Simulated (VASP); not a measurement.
# CdCu2GeSe4: what each functional gives for the gap

How does the band gap of CdCu2GeSe4 depend on the functional? The starting structure is a measured crystal structure from the Crystallography Open Database. Cell and atoms stay as given. Meshes and data sets differ where the inputs say so.

Method: Kohn-Sham DFT with plane waves and PAW; 9 levels of theory, named at each step, in VASP 6.6.1.

### 1. The starting structure

It takes space group I-42m (No. 121, tetragonal). The conventional cell has a = 5.748 Å, b = 5.748 Å, c = 11.053 Å, α = 90.00°, β = 90.00°, γ = 90.00°. Nearest to Cd lie 4 Se at 2.65 Å. Nearest to Se lie 1 Ge at 2.38 Å and 2 Cu at 2.41 Å and 1 Cd at 2.65 Å. Ge has 4 Se at 2.38 Å nearest. Nearest to Cu lie 4 Se at 2.41 Å. Farther neighbours and most contacts between anions are not listed.

Structure file:

```
Cd Se Ge Cu
1.0
    -2.87410    2.87410    5.52665
     2.87410   -2.87410    5.52665
     2.87410    2.87410   -5.52665
Cd Se Ge Cu
1 4 1 2
Direct
  0.00000 0.00000 0.00000
  0.13680 0.59580 0.00000
  0.86320 0.86320 0.45900
  0.59580 0.13680 0.00000
  0.40420 0.40420 0.54100
  0.50000 0.50000 0.00000
  0.75000 0.25000 0.50000
  0.25000 0.75000 0.50000
```

### 2. Bands with LDA

LDA, the lowest rung, knows the local density alone.

INCAR reads:

```
SYSTEM = CdCu2GeSe4
PREC = Accurate
ENCUT = 360
EDIFF = 1E-06
NELM = 100
ISMEAR = 0
SIGMA = 0.03
LREAL = .FALSE.
ALGO = Normal
GGA = CA
NBANDS = 56
LORBIT = 11
LWAVE = .FALSE.
LCHARG = .FALSE.
KPAR = 4
```

POSCAR reads:

```
CdCu2GeSe4
1.0
   -2.8741000000      2.8741000000      5.5266500000
    2.8741000000     -2.8741000000      5.5266500000
    2.8741000000      2.8741000000     -5.5266500000
Cd Se Ge Cu
1 4 1 2
Direct
    0.0000000000      0.0000000000      0.0000000000
    0.1368000000      0.5958000000      0.0000000000
    0.8632000000      0.8632000000      0.4590000000
    0.5958000000      0.1368000000      0.0000000000
    0.4042000000      0.4042000000      0.5410000000
    0.5000000000      0.5000000000      0.0000000000
    0.7500000000      0.2500000000      0.5000000000
    0.2500000000      0.7500000000      0.5000000000
```

KPOINTS reads:

```
Automatic mesh
0
Gamma
6 6 6
0 0 0
```

KPOINTS_OPT reads:

```
Line mode
8
Line-mode
Reciprocal
  0.00000000   0.00000000   0.00000000 GAMMA
  0.00000000   0.00000000   0.50000000 X

  0.00000000   0.00000000   0.50000000 X
 -0.13522277   0.13522277   0.50000000 Y

 -0.13522277   0.13522277   0.50000000 Y
 -0.31761139   0.31761139   0.31761139 S

 -0.31761139   0.31761139   0.31761139 S
  0.00000000   0.00000000   0.00000000 GAMMA

  0.00000000   0.00000000   0.00000000 GAMMA
  0.50000000   0.50000000  -0.50000000 Z

  0.50000000   0.50000000  -0.50000000 Z
  0.31761139   0.68238861  -0.31761139 S1

  0.31761139   0.68238861  -0.31761139 S1
  0.00000000   0.50000000   0.00000000 N

  0.00000000   0.50000000   0.00000000 N
  0.25000000   0.25000000   0.25000000 P

  0.25000000   0.25000000   0.25000000 P
  0.50000000   0.50000000  -0.13522277 Y1

  0.50000000   0.50000000  -0.13522277 Y1
  0.50000000   0.50000000  -0.50000000 Z

  0.00000000   0.00000000   0.50000000 X
  0.25000000   0.25000000   0.25000000 P
```

The projector-augmented-wave data sets are Cd, Se, Ge_d and Cu (LDA family, release 64).

Started as:

```sh
$ mpirun -np 4 vasp_std
```

What it wrote:

```text
[banner, memory and clock lines left out]
running    4 mpi-ranks, on    1 nodes
 distrk:  each k-point on    1 cores,    4 groups
 distr:  one band on    1 cores,    1 groups

 POSCAR found type information on POSCAR CdSeGeCu
 POSCAR found :  4 types and       8 ions
 LDA part: xc-table for (Slater(with rela. corr.)+CA(PZ))
 , standard interpolation
 POSCAR, INCAR and KPOINTS ok, starting setup
 FFT: planning ... GRIDC
 FFT: planning ... GRID_SOFT
 FFT: planning ... GRID
 WAVECAR not read
 entering main loop
       N       E                     dE             d eps       ncg     rms          rms(c)
DAV:   1     0.623079828053E+03    0.62308E+03   -0.24372E+04  4192   0.150E+03
DAV:   2     0.642923909474E+02   -0.55879E+03   -0.51874E+03  3400   0.483E+02
DAV:   3    -0.308825496510E+02   -0.95175E+02   -0.91461E+02  4000   0.144E+02
DAV:   4    -0.368726871355E+02   -0.59901E+01   -0.59489E+01  4192   0.403E+01
DAV:   5    -0.370626165133E+02   -0.18993E+00   -0.18985E+00  4208   0.756E+00    0.132E+01
DAV:   6    -0.369373262302E+02    0.12529E+00   -0.20953E+01  4648   0.679E+01    0.958E+00
DAV:   7    -0.351894672536E+02    0.17479E+01   -0.62489E+00  4616   0.541E+01    0.519E+00
DAV:   8    -0.352300543813E+02   -0.40587E-01   -0.12753E+00  5280   0.127E+01    0.268E+00
DAV:   9    -0.351716780774E+02    0.58376E-01   -0.58102E-01  4760   0.129E+01    0.787E-01
DAV:  10    -0.351597541804E+02    0.11924E-01   -0.52955E-02  4672   0.448E+00    0.116E-01
DAV:  11    -0.351603132483E+02   -0.55907E-03   -0.59797E-03  3976   0.300E-01    0.792E-02
DAV:  12    -0.351603174671E+02   -0.42187E-05   -0.15096E-04  4944   0.911E-02    0.387E-02
DAV:  13    -0.351603172976E+02    0.16948E-06   -0.20295E-05  4320   0.293E-02    0.215E-02
DAV:  14    -0.351603131154E+02    0.41822E-05   -0.15467E-05  4192   0.747E-02    0.655E-03
DAV:  15    -0.351603136157E+02   -0.50035E-06   -0.50633E-06  3576   0.120E-02
   1 F= -.35160314E+02 E0= -.35160209E+02  d E =-.209197E-03
 Start KPOINTS_OPT (optional k-point list driver)
k-point batch [1-30\88]
       N       E                     dE             ncg
DAV:   1     0.948937944775E+04   -0.23651E+05     4200
DAV:   2    -0.717541134516E+04   -0.16665E+05     3376
DAV:   3    -0.100078282486E+05   -0.28324E+04     4056
DAV:   4    -0.101817998712E+05   -0.17397E+03     4032
DAV:   5    -0.101870032310E+05   -0.52034E+01     4224
DAV:   6    -0.101872256978E+05   -0.22247E+00     4376
DAV:   7    -0.101872329536E+05   -0.72558E-02     4608
DAV:   8    -0.101872332032E+05   -0.24952E-03     4320
DAV:   9    -0.101872332169E+05   -0.13767E-04     3032
DAV:  10    -0.101872332173E+05   -0.33341E-06     2464
[...]
k-point batch [61-88\88]
       N       E                     dE             ncg
DAV:   1     0.113451116911E+05   -0.30981E+05     3904
DAV:   2    -0.417365350657E+04   -0.15519E+05     3152
DAV:   3    -0.687082468074E+04   -0.26972E+04     3744
DAV:   4    -0.703990834074E+04   -0.16908E+03     3800
DAV:   5    -0.704500588800E+04   -0.50975E+01     3864
DAV:   6    -0.704523847019E+04   -0.23258E+00     4136
DAV:   7    -0.704524656601E+04   -0.80958E-02     4144
DAV:   8    -0.704524690555E+04   -0.33953E-03     4240
DAV:   9    -0.704524691822E+04   -0.12675E-04     2880
DAV:  10    -0.704524691868E+04   -0.45675E-06     2304
```

It took 97 s on 4 MPI ranks of Intel Xeon 6975P-C (Granite Rapids), shared host; peak memory 1.6 GiB; 6.4 min of CPU time.

Lines that name or quote the potential files are left out of all logs, and their timing lines are given in words.

Parts of OUTCAR (step 2):

```text
ion  position               nearest neighbor table
   1  0.000  0.000  0.000-   3 2.65   5 2.65   4 2.65   2 2.65
   2  0.137  0.596  0.000-   6 2.38   7 2.41   8 2.41   1 2.65
   3  0.863  0.863  0.459-   6 2.38   7 2.41   8 2.41   1 2.65
   4  0.596  0.137  0.000-   6 2.38   8 2.41   7 2.41   1 2.65
   5  0.404  0.404  0.541-   6 2.38   7 2.41   8 2.41   1 2.65
   6  0.500  0.500  0.000-   3 2.38   2 2.38   4 2.38   5 2.38
   7  0.750  0.250  0.500-   5 2.41   2 2.41   4 2.41   3 2.41
   8  0.250  0.750  0.500-   5 2.41   4 2.41   2 2.41   3 2.41

  LATTYP: Found a body centered tetragonal cell.
 ALAT       =     5.7482000000
 C/A-ratio  =     1.9229149995

 Subroutine GETGRP returns: Found  8 space group operations
 (whereof  8 operations were pure point group operations)

The static configuration has the point symmetry D_2d.

 Found     30 irreducible k-points:

   k-points           NKPTS =     30   k-points in BZ     NKDIM =     30   number of bands    NBANDS=     56

   dimension x,y,z NGX =    42 NGY =   42 NGZ =   42
   dimension x,y,z NGXF=    84 NGYF=   84 NGZF=   84

   ENCUT  =  360.0 eV  26.46 Ry    5.14 a.u.  10.61 10.61 10.61*2*pi/ulx,y,z

   NELECT =      72.0000    total number of electrons

 k-points in reciprocal lattice and weights: Automatic mesh
   0.00000000  0.00000000  0.00000000       0.005
   0.16666667  0.00000000 -0.00000000       0.037
   0.33333333  0.00000000 -0.00000000       0.037
   0.50000000  0.00000000 -0.00000000       0.019
   0.16666667  0.16666667 -0.00000000       0.037
   0.33333333  0.16666667 -0.00000000       0.074
   0.50000000  0.16666667 -0.00000000       0.074
  -0.33333333  0.16666667  0.00000000       0.074
  -0.16666667  0.16666667  0.00000000       0.019
[...]
-0.33333333 -0.33333333  0.33333333       0.009
   0.50000000  0.50000000  0.50000000       0.005

 average (electrostatic) potential at core
       1 -39.0739       2 -61.3343       3 -61.3343       4 -61.3343       5 -61.3343
       6 -77.5130       7 -67.8479       8 -67.8479

 E-fermi :   3.3742

 k-point     1 :       0.0000    0.0000    0.0000
  band No.  band energies     occupation
    ...
     33       1.6740      2.00000
     34       3.1894      2.00000
     35       3.3580      1.55435
     36       3.3682      1.22289
     37       3.3682      1.22288
     38       5.0898      0.00000
     39       6.1909      0.00000
     40       6.3380      0.00000
     41       6.8649      0.00000
     42       6.8649      0.00000
    ...

 k-point     2 :       0.1667    0.0000   -0.0000
  band No.  band energies     occupation
    ...
     32       1.6751      2.00000
     33       1.8720      2.00000
     34       2.4673      2.00000
     35       3.1301      2.00000
     36       3.2462      2.00000
     37       4.1718      0.00000
     38       5.4655      0.00000
     39       5.9297      0.00000
     40       6.6057      0.00000
     41       6.7921      0.00000
    ...

 k-point     3 :       0.3333    0.0000   -0.0000
  band No.  band energies     occupation
    ...
     32       1.9329      2.00000
     33       2.0543      2.00000
     34       2.2103      2.00000
     35       2.6113      2.00000
     36       2.9571      2.00000
     37       4.7758      0.00000
     38       5.7798      0.00000
     39       6.4004      0.00000
     40       6.5681      0.00000
     41       6.8721      0.00000
    ...

  Total       -2.9127965     -2.9127965     -2.3502957      0.0000000     -0.0000000      0.0000000
  in kB      -25.5561265    -25.5561265    -20.6208893      0.0000000     -0.0000000      0.0000000
  external PRESSURE =     -23.9110474 kB  Pullay stress =       0.0000000 kB

  energy-cutoff  :      360.00
  volume of cell :      182.61
      direct lattice vectors                 reciprocal lattice vectors
    -2.874100000  2.874100000  5.526650000     0.000000000  0.173967503  0.090470719
     2.874100000 -2.874100000  5.526650000     0.173967503  0.000000000  0.090470719
     2.874100000  2.874100000 -5.526650000     0.173967503  0.173967503  0.000000000

 POSITION                                       TOTAL-FORCE (eV/Angst)
 -----------------------------------------------------------------------------------
      0.00000      0.00000      0.00000         0.000000     -0.000000      0.000000
      1.31921     -1.31921      4.04882         0.210040     -0.210040     -0.399946
      1.31921      1.31921      7.00448         0.210040      0.210040      0.399946
     -1.31921      1.31921      4.04882        -0.210040      0.210040     -0.399946
      1.55489      1.55489      1.47783        -0.210040     -0.210040      0.399946
      0.00000      0.00000      5.52665         0.000000     -0.000000     -0.000000
      0.00000      2.87410      2.76333         0.000000     -0.000000      0.000000
      2.87410      0.00000      2.76333         0.000000     -0.000000      0.000000
 -----------------------------------------------------------------------------------
    total drift:                                0.000009      0.000009      0.000010

  FREE ENERGIE OF THE ION-ELECTRON SYSTEM (eV)
  ---------------------------------------------------
  free  energy   TOTEN  =       -35.1603136157 eV

  energy  without entropy=      -35.1601044184  energy(sigma->0) =      -35.16020902

 total charge
# of ion       s       p       d       tot
------------------------------------------
    1        0.470   0.307   9.526  10.303
    2        1.457   2.355   0.050   3.861
    3        1.457   2.355   0.050   3.861
    4        1.457   2.355   0.050   3.861
    5        1.457   2.355   0.050   3.861
    6        1.140   1.127  10.097  12.365
    7        0.381   0.345   9.266   9.992
    8        0.381   0.345   9.266   9.992
--------------------------------------------------
tot          8.200  11.543  38.353  58.096

[... 3 further parts left out ...]
```

Spin-orbit coupling is off here; it would split degenerate levels. At this level the cell is under a tension of 2.4 GPa, so at these settings it is away from equilibrium.

LDA gives no gap.

### 3. Bands with PBE

PBE, the usual starting point, adds the gradient of the density.

INCAR: that of step 2 with these lines changed.

```diff
@@ -9,3 +9,3 @@
 ALGO = Normal
-GGA = CA
+GGA = PE
 NBANDS = 56
```

POSCAR is that of step 2.

KPOINTS is that of step 2.

KPOINTS_OPT is that of step 2.

PAW data sets: Cd, Se, Ge_d and Cu (PBE family, release 64).

Started as:

```sh
$ mpirun -np 4 vasp_std
```

What it wrote:

```text
[banner, memory and clock lines left out]
running    4 mpi-ranks, on    1 nodes
[...]
LDA part: xc-table for (Slater+PW92), standard interpolation
 POSCAR, INCAR and KPOINTS ok, starting setup
[...]
entering main loop
       N       E                     dE             d eps       ncg     rms          rms(c)
DAV:   1     0.622217303299E+03    0.62222E+03   -0.24450E+04  4216   0.152E+03
DAV:   2     0.688096843310E+02   -0.55341E+03   -0.51357E+03  3384   0.484E+02
DAV:   3    -0.251175547295E+02   -0.93927E+02   -0.90312E+02  4000   0.142E+02
DAV:   4    -0.309699794652E+02   -0.58524E+01   -0.58136E+01  4112   0.397E+01
[...]
DAV:  14    -0.293731353661E+02   -0.38102E-05   -0.28031E-05  5272   0.641E-02    0.483E-03
DAV:  15    -0.293731366242E+02   -0.12581E-05   -0.38380E-06  3840   0.140E-02    0.198E-03
DAV:  16    -0.293731366708E+02   -0.46590E-07   -0.29321E-07  2432   0.421E-03
   1 F= -.29373137E+02 E0= -.29373034E+02  d E =-.205231E-03
 Start KPOINTS_OPT (optional k-point list driver)
k-point batch [1-30\88]
       N       E                     dE             ncg
DAV:   1     0.963238075891E+04   -0.23508E+05     4240
DAV:   2    -0.687962961224E+04   -0.16512E+05     3368
DAV:   3    -0.963826760768E+04   -0.27586E+04     4032
DAV:   4    -0.980542524027E+04   -0.16716E+03     4008
[...]
DAV:   8    -0.981035652497E+04   -0.25129E-03     4328
DAV:   9    -0.981035653935E+04   -0.14376E-04     3128
DAV:  10    -0.981035653991E+04   -0.56306E-06     2488
[...]
k-point batch [61-88\88]
       N       E                     dE             ncg
DAV:   1     0.116019807660E+05   -0.30724E+05     3896
DAV:   2    -0.385818760821E+04   -0.15460E+05     3152
DAV:   3    -0.652284380113E+04   -0.26647E+04     3656
DAV:   4    -0.668977725204E+04   -0.16693E+03     3808
[...]
DAV:   8    -0.669461346803E+04   -0.24145E-03     4216
DAV:   9    -0.669461348113E+04   -0.13107E-04     2976
DAV:  10    -0.669461348156E+04   -0.42437E-06     2296
```

It took 1.9 min on 4 MPI ranks; peak memory 1.8 GiB; 7.4 min of CPU time.

From OUTCAR (step 3):

```text
  Total        3.5712720      3.5712720      3.7606182      0.0000000      0.0000000      0.0000000
  in kB       31.3334209     31.3334209     32.9946958      0.0000000      0.0000000      0.0000000
  external PRESSURE =      31.8871792 kB  Pullay stress =       0.0000000 kB

 POSITION                                       TOTAL-FORCE (eV/Angst)
 -----------------------------------------------------------------------------------
      0.00000      0.00000      0.00000         0.000000     -0.000000      0.000000
      1.31921     -1.31921      4.04882         0.166857     -0.166857     -0.338492
      1.31921      1.31921      7.00448         0.166857      0.166857      0.338492
     -1.31921      1.31921      4.04882        -0.166857      0.166857     -0.338492
      1.55489      1.55489      1.47783        -0.166857     -0.166857      0.338492
      0.00000      0.00000      5.52665         0.000000     -0.000000      0.000000
      0.00000      2.87410      2.76333         0.000000     -0.000000     -0.000000
      2.87410      0.00000      2.76333         0.000000     -0.000000      0.000000
 -----------------------------------------------------------------------------------
    total drift:                               -0.000049     -0.000049     -0.000047

  FREE ENERGIE OF THE ION-ELECTRON SYSTEM (eV)
  ---------------------------------------------------
  free  energy   TOTEN  =       -29.3731366708 eV

  energy  without entropy=      -29.3729314401  energy(sigma->0) =      -29.37303406

[... 2 parts as in an earlier step ...]

[... 1 further part left out ...]
[key lines of the parts left out:]
E-fermi :   3.5383
```

PBE gives no gap.

### 4. Bands with r2SCAN

r2SCAN adds the kinetic-energy density, costs more than a GGA and is run with LASPH.

INCAR: that of step 3 with these lines changed.

```diff
@@ -9,3 +9,4 @@
 ALGO = Normal
-GGA = PE
+METAGGA = R2SCAN
+LASPH = .TRUE.
 NBANDS = 56
```

POSCAR is that of step 3.

KPOINTS is that of step 3.

KPOINTS_OPT is that of step 3.

Started as:

```sh
$ mpirun -np 4 vasp_std
```

What it wrote:

```text
[banner, memory and clock lines left out]
running    4 mpi-ranks, on    1 nodes
[...]
|                                                                             |
|               ----> ADVICE to this user running VASP <----                  |
|                                                                             |
|     You enforced a specific xc type in the INCAR file but a different       |
|     [... a line on the potential file left out ...]
|     I HOPE YOU KNOW WHAT YOU ARE DOING!                                     |
|                                                                             |

 LDA part: xc-table for (None), standard interpolation
 POSCAR, INCAR and KPOINTS ok, starting setup
[...]
entering main loop
       N       E                     dE             d eps       ncg     rms          rms(c)
DAV:   1     0.540256139146E+03    0.54026E+03   -0.24984E+04  4216   0.155E+03
DAV:   2    -0.278350529196E+02   -0.56809E+03   -0.52727E+03  3376   0.495E+02
[...]
DAV:  15    -0.116188191364E+03    0.23271E-05   -0.28929E-06  4248   0.179E-02    0.621E-03
DAV:  16    -0.116188192255E+03   -0.89016E-06   -0.22078E-06  2880   0.208E-02
   1 F= -.11618819E+03 E0= -.11618819E+03  d E =-.191217E-10
 Start KPOINTS_OPT (optional k-point list driver)
k-point batch [1-30\88]
       N       E                     dE             ncg
DAV:   1     0.935916344821E+04   -0.23781E+05     4232
DAV:   2    -0.777799671574E+04   -0.17137E+05     3400
DAV:   3    -0.106293180643E+05   -0.28513E+04     4008
DAV:   4    -0.107987789004E+05   -0.16946E+03     3960
[...]
DAV:   8    -0.108036023994E+05   -0.22765E-03     4448
DAV:   9    -0.108036024100E+05   -0.10554E-04     2992
DAV:  10    -0.108036024102E+05   -0.23519E-06     2400
[...]
k-point batch [61-88\88]
       N       E                     dE             ncg
DAV:   1     0.112892307300E+05   -0.31037E+05     3904
DAV:   2    -0.470132705627E+04   -0.15991E+05     3136
DAV:   3    -0.744899539537E+04   -0.27477E+04     3680
DAV:   4    -0.761759930008E+04   -0.16860E+03     3752
[...]
DAV:   8    -0.762242855555E+04   -0.21273E-03     4208
DAV:   9    -0.762242856483E+04   -0.92718E-05     2736
DAV:  10    -0.762242856511E+04   -0.28573E-06     2272
```

The job ended after 5.8 min (4 MPI ranks; peak memory 1.9 GiB).

From OUTCAR (step 4):

```text
  Total        0.8944782      0.8944782      1.0126665      0.0000000      0.0000000      0.0000000
  in kB        7.8479210      7.8479210      8.8848751      0.0000000      0.0000000      0.0000000
  external PRESSURE =       8.1935724 kB  Pullay stress =       0.0000000 kB

 POSITION                                       TOTAL-FORCE (eV/Angst)
 -----------------------------------------------------------------------------------
      0.00000      0.00000      0.00000         0.000000     -0.000000      0.000000
      1.31921     -1.31921      4.04882         0.075494     -0.075494     -0.209339
      1.31921      1.31921      7.00448         0.075494      0.075494      0.209339
     -1.31921      1.31921      4.04882        -0.075494      0.075494     -0.209339
      1.55489      1.55489      1.47783        -0.075494     -0.075494      0.209339
      0.00000      0.00000      5.52665         0.000000     -0.000000      0.000000
      0.00000      2.87410      2.76333        -0.000000     -0.000000      0.000000
      2.87410      0.00000      2.76333        -0.000000     -0.000000     -0.000000
 -----------------------------------------------------------------------------------
    total drift:                               -0.000993     -0.000993     -0.000960

  FREE ENERGIE OF THE ION-ELECTRON SYSTEM (eV)
  ---------------------------------------------------
  free  energy   TOTEN  =      -116.1881922545 eV

  energy  without entropy=     -116.1881922545  energy(sigma->0) =     -116.18819225

[... 2 parts as in an earlier step ...]

[... 1 further part left out ...]
[key lines of the parts left out:]
E-fermi :   3.4693
```

r2SCAN gives a direct gap of 0.243 eV.

[end of part 1 of 3]

[Lines on the potential files, build, host, timing and source positions are cut from VASP's logs without a mark.]

[Logs are printed without paths, hosts, clocks, repeated set-up lines and the standing remarks that a program may print on its own settings, such as how far it seeks lower states.]

[Hosts, paths, dates, database ids (printed as entryN), source tags and the programs' standing remarks are cut or masked in the printed files.]
